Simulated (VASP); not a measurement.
# Ta2N (P-3m1) in VASP: further runs, part 2 of 9

VASP 6.6.1. The steps go on from the part before.

### Step 3. Equation of state, PBE, 13.21 Å³/atom

The input, INCAR:

```
SYSTEM = Ta2N
ADDGRID  = .FALSE.      
ALGO     = Normal         ! electronic algorithm
EDIFF    = 1E-7           ! SCF threshold, eV
ENCUT    = 520            ! plane-wave cutoff, eV
GGA      = PE             ! functional
ISIF     = 2              ! what is computed and relaxed
ISMEAR   = 0              ! smearing method
LASPH    = .TRUE.         ! aspherical terms in the spheres
LCHARG   = .FALSE.        ! write CHGCAR
LREAL    = .FALSE.        ! projectors in reciprocal space
LWAVE    = .FALSE.        ! write WAVECAR
NELM     = 100            ! most SCF steps
PREC     = Accurate       ! precision mode
SIGMA    = 0.05           ! smearing width, eV
```

The input, KPOINTS:

```
k-points
0
G
  10 10 6
  0 0 0
```

The input, POSCAR:

```
Ta2N
1.0
    3.0814163106      0.0000000000      0.0000000000
   -1.5407081553      2.6685848045      0.0000000000
    0.0000000000      0.0000000000      4.8206473235
Ta N
2 1
Direct
    0.3333333333      0.6666666667      0.2547110000
    0.6666666667      0.3333333333      0.7452890000
    0.0000000000      0.0000000000      0.0000000000
```

Potentials or basis: VASP PAW PBE potentials, release 64 (Ta_pv, N).

Run with:

```console
$ cat potpaw_PBE.64/Ta_pv/POTCAR potpaw_PBE.64/N/POTCAR > POTCAR
$ mpirun -np 1 vasp_std > vasp.out
```

OUTCAR:

```text
SYSTEM = Ta2N
   EDIFF = 1E-7
   ENCUT = 520
   GGA = PE
   ISIF = 2
   ISMEAR = 0
   LASPH = .TRUE.
   LREAL = .FALSE.
   NELM = 100
   PREC = Accurate

 Found     72 irreducible k-points:

 Following reciprocal coordinates:
            Coordinates               Weight
  0.000000  0.000000  0.000000      1.000000
  0.100000 -0.000000  0.000000      6.000000
  0.200000 -0.000000  0.000000      6.000000
  0.300000 -0.000000  0.000000      6.000000
  0.400000  0.000000  0.000000      6.000000
  0.500000 -0.000000  0.000000      3.000000
   k-points           NKPTS =     72   k-points in BZ     NKDIM =     72   number of bands    NBANDS=     17
   number of dos      NEDOS =    301   number of ions     NIONS =      3
   total plane-waves  NPLWV =  20736
   dimension x,y,z NGX =    24 NGY =   24 NGZ =   36
   dimension x,y,z NGXF=    48 NGYF=   48 NGZF=   72
   ions per type =               2   1
   NGX,Y,Z   is equivalent  to a cutoff of  12.95, 12.95, 12.42 a.u.
   NGXF,Y,Z  is equivalent  to a cutoff of  25.90, 25.90, 24.83 a.u.
 SYSTEM =  Ta2N
   PREC   = accura    normal or accurate (medium, high low for compatibility)
   ISTART =      0    job   : 0-new  1-cont  2-samecut
   ICHARG =      2    charge: 1-file 2-atom 10-const
   ISPIN  =      1    spin polarized calculation?
   LNONCOLLINEAR =      F non collinear calculations
   LSORBIT =      F    spin-orbit coupling
   LASPH  =      T    aspherical Exc in radial PAW
   ENCUT  =  520.0 eV  38.22 Ry    6.18 a.u.   5.73  5.73  8.96*2*pi/ulx,y,z
   NELM   =    100;   NELMIN=  2; NELMDL= -5     # of ELM steps
   EDIFF  = 0.1E-06   stopping-criterion for ELM
   LREAL  =      F    real-space projection
   EDIFFG = 0.1E-05   stopping-criterion for IOM
   NSW    =      0    number of steps for IOM
   IBRION =     -1    ionic relax: 0-MD 1-quasi-New 2-CG
   NFREE  =      0    steps in history (QN), initial steepest desc. (CG)
   ISIF   =      2    stress and relaxation
   ISYM   =      2    0-nonsym 1-usesym 2-fastsym
   POTIM  = 0.5000    time-step for ionic-motion
   TEBEG  =    0.0;   TEEND  =   0.0 temperature during run
   PSTRESS=    0.0 pullay stress
   NELECT =      27.0000    total number of electrons
   NUPDOWN=      -1.0000    fix difference up-down
   EMIN   =  10.00;   EMAX   =-10.00  energy-range for DOS
   EFERMI =   0.00;   METHOD = LEGACY
   ISMEAR =     0;   SIGMA  =   0.05  broadening in eV -4-tet -1-fermi 0-gaus
   EFERMI_NEDOS =   21; number of points for ismear=-14 and -15
   IALGO  =     38    algorithm
   IMIX   =      4    mixing-type and parameters
     AMIX     =   0.40;   BMIX     =  1.00
     AMIX_MAG =   1.60;   BMIX_MAG =  1.00
  volume/ion in A,a.u.               =      13.21        89.17
  Fermi-wavevector in a.u.,A,eV,Ry     =   1.440402  2.721966 28.228811  2.074759
  Thomas-Fermi vector in A             =   2.559150
   LORBIT       =      0    0 simple, 1 ext, 2 COOP (PROOUT), +10 PAW based schemes
   GGA     = PE    functional components
   LHFCALC =     F    Hartree Fock is set to
   AEXX    =    0.0000 exact exchange contribution
   IVDW    =     0    specifies the selected vdW correction
   LEPSILON=     F    determine dielectric tensor
   LRPA    =     F    only Hartree local field effects (RPA)
 non-spin polarized calculation
 Gauss-broadening in eV      SIGMA  =   0.05
  energy-cutoff  :      520.00
  volume of cell :       39.64
 maximum number of plane-waves:      1085
 NGX is ok and might be reduce to    24
   NGX = 11   NGY = 11   NGZ = 17

 number of electron      27.0000002 magnetization

 Free energy of the ion-electron system (eV)
  ---------------------------------------------------
  ext. energy  EPLUGINS =         0.00000000
  ---------------------------------------------------
  free energy    TOTEN  =       -34.34974255 eV

  energy without entropy =      -34.34682427  energy(sigma->0) =      -34.34828341

 E-fermi :   7.7549     XC(G=0): -13.0080

 val. band max:        7.7485922065   @ k =  -0.1000   0.4000   0.1667
 cond. band min:       7.7622681733   @ k =   0.0000   0.3000   0.3333
 fundamental gap:      0.0136759668
 Fermi energy:         7.7548639958

 k-point     1 :       0.0000    0.0000    0.0000
  band No.  band energies     occupation
      1     -27.9418      2.00000
      2     -27.1395      2.00000
      3     -27.1395      2.00000
      4     -27.0018      2.00000
      5     -27.0018      2.00000
      6     -26.8786      2.00000
[... 9 lines left out ...]
     16       8.0442      0.00000
     17       8.0442      0.00000
[... 81 lines left out ...]
 k-point     6 :       0.5000   -0.0000    0.0000
  band No.  band energies     occupation
      1     -27.8331      2.00000
      2     -27.6091      2.00000
      3     -27.4697      2.00000
      4     -27.3546      2.00000
      5     -27.1352      2.00000
      6     -27.0821      2.00000
[... 9 lines left out ...]
     16      11.6161      0.00000
     17      11.9388      0.00000

 [... further k-points ...]

------------------------ aborting loop because EDIFF is reached ----------------------------------------

  FORCE on cell =-STRESS in cart. coord.  units (eV):
  Direction    XX          YY          ZZ          XY          YZ          ZX
  --------------------------------------------------------------------------------------
  -------------------------------------------------------------------------------------
  Total        1.8963932      1.8963932      2.2871260      0.0000000      0.0000000      0.0000000
  in kB       76.6482472     76.6482472     92.4408497      0.0000000      0.0000000      0.0000000
  external PRESSURE =      81.9124480 kB  Pullay stress =       0.0000000 kB

 VOLUME and BASIS-vectors are now :
 -----------------------------------------------------------------------------
  energy-cutoff  :      520.00
  volume of cell :       39.64
      direct lattice vectors                 reciprocal lattice vectors
     3.081416311  0.000000000  0.000000000     0.324526094  0.187365228  0.000000000
    -1.540708155  2.668584805  0.000000000     0.000000000  0.374730456  0.000000000
     0.000000000  0.000000000  4.820647324     0.000000000  0.000000000  0.207441020

 POSITION                                       TOTAL-FORCE (eV/Angst)
 -----------------------------------------------------------------------------------
     -0.00000      1.77906      1.22787         0.000000     -0.000000      0.223521
      1.54071      0.88953      3.59278        -0.000000      0.000000     -0.223521
      0.00000      0.00000      0.00000        -0.000000      0.000000     -0.000000
 -----------------------------------------------------------------------------------
    total drift:                               -0.000000      0.000000      0.000000

  FREE ENERGIE OF THE ION-ELECTRON SYSTEM (eV)
  ---------------------------------------------------
  free  energy   TOTEN  =       -34.3497425460 eV

  energy  without entropy=      -34.3468242727  energy(sigma->0) =      -34.34828341
```

OSZICAR:

```text
N       E                     dE             d eps       ncg     rms          rms(c)
DAV:   1     0.210408873229E+03    0.21041E+03   -0.15612E+04  2448   0.164E+03
DAV:   2    -0.292861436163E+02   -0.23970E+03   -0.23685E+03  2893   0.439E+02
DAV:   3    -0.375071348251E+02   -0.82210E+01   -0.80697E+01  3353   0.719E+01
DAV:   4    -0.375928701403E+02   -0.85735E-01   -0.84727E-01  3085   0.708E+00
DAV:   5    -0.375942807458E+02   -0.14106E-02   -0.13938E-02  3441   0.605E-01    0.279E+01
DAV:   6    -0.347118182227E+02    0.28825E+01   -0.21137E+01  2979   0.296E+01    0.134E+01
DAV:   7    -0.344070882954E+02    0.30473E+00   -0.21796E+00  2858   0.966E+00    0.703E+00
DAV:   8    -0.343541198540E+02    0.52968E-01   -0.25976E-01  2953   0.456E+00    0.458E-01
DAV:   9    -0.343502440979E+02    0.38758E-02   -0.39194E-02  3213   0.128E+00    0.229E-01
DAV:  10    -0.343499375716E+02    0.30653E-03   -0.82763E-03  3166   0.690E-01    0.921E-02
DAV:  11    -0.343497501653E+02    0.18741E-03   -0.19039E-03  2754   0.254E-01    0.313E-02
DAV:  12    -0.343497440635E+02    0.61019E-05   -0.15052E-04  2962   0.871E-02    0.624E-03
DAV:  13    -0.343497430649E+02    0.99853E-06   -0.55895E-06  3255   0.208E-02    0.373E-03
DAV:  14    -0.343497425810E+02    0.48392E-06   -0.30308E-06  3012   0.112E-02    0.155E-03
DAV:  15    -0.343497425460E+02    0.34995E-07   -0.24467E-07  2358   0.364E-03
   1 F= -.34349743E+02 E0= -.34348283E+02  d E =-.291827E-02
```

Run time: 60 s. Hardware: 1 thread of AMD EPYC 7R43 (Zen 3), shared host; peak memory 0.15 GiB.

The run converged, but some of its settings lie outside the range that counts as converged, so its numbers aren't taken as properties of the crystal.

What came out:

* Free energy: -34.3497 eV
* Pressure: 8.2 GPa
* Largest force: 0.224 eV/Å
* Band gap on the k mesh: none (metal or under the smearing width)

### Step 4. Equation of state, PBE, 14.03 Å³/atom

INCAR is that of step 3.

KPOINTS is that of step 3.

The input, POSCAR:

```
Ta2N
1.0
    3.1436839215      0.0000000000      0.0000000000
   -1.5718419607      2.7225101374      0.0000000000
    0.0000000000      0.0000000000      4.9180603835
Ta N
2 1
Direct
    0.3333333333      0.6666666667      0.2547110000
    0.6666666667      0.3333333333      0.7452890000
    0.0000000000      0.0000000000      0.0000000000
```

Run with:

```console
$ cat potpaw_PBE.64/Ta_pv/POTCAR potpaw_PBE.64/N/POTCAR > POTCAR
$ mpirun -np 1 vasp_std > vasp.out
```

It took 66 s on 1 thread of AMD EPYC 7R43 (Zen 3), shared host; peak memory 0.16 GiB.

The run converged, but some of its settings lie outside the range that counts as converged, so its numbers aren't taken as properties of the crystal.

Results:

* Free energy: -34.3412 eV
* Pressure: -8.6 GPa
* Largest force: 0.104 eV/Å
* Band gap on the k mesh: none (metal or under the smearing width)

### Step 5. Equation of state, PBE, 13.21 Å³/atom

Changes to INCAR since step 4:

```diff
@@ -4,3 +4,3 @@
 EDIFF    = 1E-7           ! SCF threshold, eV
-ENCUT    = 520            ! plane-wave cutoff, eV
+ENCUT    = 650            ! plane-wave cutoff, eV
 GGA      = PE             ! functional
```

KPOINTS is that of step 4.

The input, POSCAR:

```
Ta2N
1.0
    3.0814163106      0.0000000000      0.0000000000
   -1.5407081553      2.6685848045      0.0000000000
    0.0000000000      0.0000000000      4.8206473235
Ta N
2 1
Direct
    0.3333333333      0.6666666667      0.2547110000
    0.6666666667      0.3333333333      0.7452890000
    0.0000000000      0.0000000000      0.0000000000
```

Run with:

```console
$ cat potpaw_PBE.64/Ta_pv/POTCAR potpaw_PBE.64/N/POTCAR > POTCAR
$ mpirun -np 1 vasp_std > vasp.out
```

Run time: 87 s. Hardware: 1 thread of AMD EPYC 7R43 (Zen 3), shared host; peak memory 0.19 GiB.

These settings aren't checked as converged: the numbers below hold their error.

What came out:

| Property | Result |
| --- | --- |
| Free energy | -34.3544 eV |
| Pressure | 8.2 GPa |
| Largest force | 0.224 eV/Å |
| Band gap on the k mesh | none (metal or under the smearing width) |

### Step 6. Equation of state, PBE, 14.03 Å³/atom

INCAR is that of step 5.

KPOINTS is that of step 5.

The input, POSCAR:

```
Ta2N
1.0
    3.1436839215      0.0000000000      0.0000000000
   -1.5718419607      2.7225101374      0.0000000000
    0.0000000000      0.0000000000      4.9180603835
Ta N
2 1
Direct
    0.3333333333      0.6666666667      0.2547110000
    0.6666666667      0.3333333333      0.7452890000
    0.0000000000      0.0000000000      0.0000000000
```

Potentials or basis: VASP PAW PBE potentials, release 64 (Ta_pv, N).

Run with:

```console
$ cat potpaw_PBE.64/Ta_pv/POTCAR potpaw_PBE.64/N/POTCAR > POTCAR
$ mpirun -np 1 vasp_std > vasp.out
```

It took 98 s on 1 thread of AMD EPYC 7R43 (Zen 3), shared host; peak memory 0.17 GiB.

These settings aren't checked as converged: the numbers below hold their error.

What came out:

```yaml
Free_energy: -34.3460 eV
Pressure: -8.6 GPa
Largest_force: 0.104 eV/Å
Band_gap_on_the_k_mesh: none (metal or under the smearing width)
```

### Step 7. Equation of state, PBE, 13.21 Å³/atom

Changes to INCAR since step 6:

```diff
@@ -4,3 +4,3 @@
 EDIFF    = 1E-7           ! SCF threshold, eV
-ENCUT    = 650            ! plane-wave cutoff, eV
+ENCUT    = 520            ! plane-wave cutoff, eV
 GGA      = PE             ! functional
```

The input, KPOINTS:

```
k-points
0
G
  12 12 7
  0 0 0
```

The input, POSCAR:

```
Ta2N
1.0
    3.0814163106      0.0000000000      0.0000000000
   -1.5407081553      2.6685848045      0.0000000000
    0.0000000000      0.0000000000      4.8206473235
Ta N
2 1
Direct
    0.3333333333      0.6666666667      0.2547110000
    0.6666666667      0.3333333333      0.7452890000
    0.0000000000      0.0000000000      0.0000000000
```

Run with:

```console
$ cat potpaw_PBE.64/Ta_pv/POTCAR potpaw_PBE.64/N/POTCAR > POTCAR
$ mpirun -np 1 vasp_std > vasp.out
```

Run time: 91 s. Hardware: 1 thread of AMD EPYC 7R43 (Zen 3), shared host; peak memory 0.16 GiB.

The run converged, but some of its settings lie outside the range that counts as converged, so its numbers aren't taken as properties of the crystal.

Results:

- Free energy: -34.3547 eV
- Pressure: 8.1 GPa
- Largest force: 0.108 eV/Å
- Band gap on the k mesh: none (metal or under the smearing width)

### Step 8. Equation of state, PBE, 14.03 Å³/atom

INCAR is that of step 7.

KPOINTS is that of step 7.

The input, POSCAR:

```
Ta2N
1.0
    3.1436839215      0.0000000000      0.0000000000
   -1.5718419607      2.7225101374      0.0000000000
    0.0000000000      0.0000000000      4.9180603835
Ta N
2 1
Direct
    0.3333333333      0.6666666667      0.2547110000
    0.6666666667      0.3333333333      0.7452890000
    0.0000000000      0.0000000000      0.0000000000
```

Run with:

```console
$ cat potpaw_PBE.64/Ta_pv/POTCAR potpaw_PBE.64/N/POTCAR > POTCAR
$ mpirun -np 1 vasp_std > vasp.out
```

Wall time 94 s (1 thread of AMD EPYC 7R43 (Zen 3), shared host); peak memory 0.18 GiB.

The run converged, but some of its settings lie outside the range that counts as converged, so its numbers aren't taken as properties of the crystal.

What came out:

```yaml
Free_energy: -34.3453 eV
Pressure: -8.6 GPa
Largest_force: 0.225 eV/Å
Band_gap_on_the_k_mesh: none (metal or under the smearing width)
```

### Step 9. Equation of state, PBE, 13.21 Å³/atom

Changes to INCAR since step 8:

```diff
@@ -4,3 +4,3 @@
 EDIFF    = 1E-7           ! SCF threshold, eV
-ENCUT    = 520            ! plane-wave cutoff, eV
+ENCUT    = 900            ! plane-wave cutoff, eV
 GGA      = PE             ! functional
```

The input, KPOINTS:

```
k-points
0
G
  10 10 6
  0 0 0
```

The input, POSCAR:

```
Ta2N
1.0
    3.0814163106      0.0000000000      0.0000000000
   -1.5407081553      2.6685848045      0.0000000000
    0.0000000000      0.0000000000      4.8206473235
Ta N
2 1
Direct
    0.3333333333      0.6666666667      0.2547110000
    0.6666666667      0.3333333333      0.7452890000
    0.0000000000      0.0000000000      0.0000000000
```

Potentials or basis: VASP PAW PBE potentials, release 64 (Ta_pv, N).

Run with:

```console
$ cat potpaw_PBE.64/Ta_pv/POTCAR potpaw_PBE.64/N/POTCAR > POTCAR
$ mpirun -np 1 vasp_std > vasp.out
```

It took 1.9 min on 1 thread of AMD EPYC 7R43 (Zen 3), shared host; peak memory 0.22 GiB.

The run converged, but some of its settings lie outside the range that counts as converged, so its numbers aren't taken as properties of the crystal.

What came out:

| Item | Value |
| --- | --- |
| Free energy | -34.3579 eV |
| Pressure | 8.3 GPa |
| Largest force | 0.225 eV/Å |
| Band gap on the k mesh | none (metal or under the smearing width) |

### Step 10. Equation of state, PBE, 14.03 Å³/atom

INCAR is that of step 9.

KPOINTS is that of step 9.

The input, POSCAR:

```
Ta2N
1.0
    3.1436839215      0.0000000000      0.0000000000
   -1.5718419607      2.7225101374      0.0000000000
    0.0000000000      0.0000000000      4.9180603835
Ta N
2 1
Direct
    0.3333333333      0.6666666667      0.2547110000
    0.6666666667      0.3333333333      0.7452890000
    0.0000000000      0.0000000000      0.0000000000
```

Run with:

```console
$ cat potpaw_PBE.64/Ta_pv/POTCAR potpaw_PBE.64/N/POTCAR > POTCAR
$ mpirun -np 1 vasp_std > vasp.out
```

Wall time 2.2 min (1 thread of AMD EPYC 7R43 (Zen 3), shared host); peak memory 0.23 GiB.

The run converged, but some of its settings lie outside the range that counts as converged, so its numbers aren't taken as properties of the crystal.

What came out:

| Property | Result |
| --- | --- |
| Free energy | -34.3498 eV |
| Pressure | -8.5 GPa |
| Largest force | 0.104 eV/Å |
| Band gap on the k mesh | none (metal or under the smearing width) |

### Step 11. Equation of state, PBE, 13.21 Å³/atom

Changes to INCAR since step 10:

```diff
@@ -4,3 +4,3 @@
 EDIFF    = 1E-7           ! SCF threshold, eV
-ENCUT    = 900            ! plane-wave cutoff, eV
+ENCUT    = 650            ! plane-wave cutoff, eV
 GGA      = PE             ! functional
```

The input, KPOINTS:

```
k-points
0
G
  12 12 7
  0 0 0
```

The input, POSCAR:

```
Ta2N
1.0
    3.0814163106      0.0000000000      0.0000000000
   -1.5407081553      2.6685848045      0.0000000000
    0.0000000000      0.0000000000      4.8206473235
Ta N
2 1
Direct
    0.3333333333      0.6666666667      0.2547110000
    0.6666666667      0.3333333333      0.7452890000
    0.0000000000      0.0000000000      0.0000000000
```

Run with:

```console
$ cat potpaw_PBE.64/Ta_pv/POTCAR potpaw_PBE.64/N/POTCAR > POTCAR
$ mpirun -np 1 vasp_std > vasp.out
```

Run time: 2.1 min. Hardware: 1 thread of AMD EPYC 7R43 (Zen 3), shared host; peak memory 0.21 GiB.

These settings aren't checked as converged: the numbers below hold their error.

Results:

```yaml
Free_energy: -34.3593 eV
Pressure: 8.1 GPa
Largest_force: 0.109 eV/Å
Band_gap_on_the_k_mesh: none (metal or under the smearing width)
```

### Step 12. Equation of state, PBE, 14.03 Å³/atom

INCAR is that of step 11.

KPOINTS is that of step 11.

The input, POSCAR:

```
Ta2N
1.0
    3.1436839215      0.0000000000      0.0000000000
   -1.5718419607      2.7225101374      0.0000000000
    0.0000000000      0.0000000000      4.9180603835
Ta N
2 1
Direct
    0.3333333333      0.6666666667      0.2547110000
    0.6666666667      0.3333333333      0.7452890000
    0.0000000000      0.0000000000      0.0000000000
```

Potentials or basis: VASP PAW PBE potentials, release 64 (Ta_pv, N).

Run with:

```console
$ cat potpaw_PBE.64/Ta_pv/POTCAR potpaw_PBE.64/N/POTCAR > POTCAR
$ mpirun -np 1 vasp_std > vasp.out
```

Wall time 2.3 min (1 thread of AMD EPYC 7R43 (Zen 3), shared host); peak memory 0.21 GiB.

The run converged, but some of its settings lie outside the range that counts as converged, so its numbers aren't taken as properties of the crystal.

Results:

```
Free energy            : -34.3501 eV
Pressure               : -8.7 GPa
Largest force          : 0.225 eV/Å
Band gap on the k mesh : none (metal or under the smearing width)
```

(Continued in part 3 of 9.)
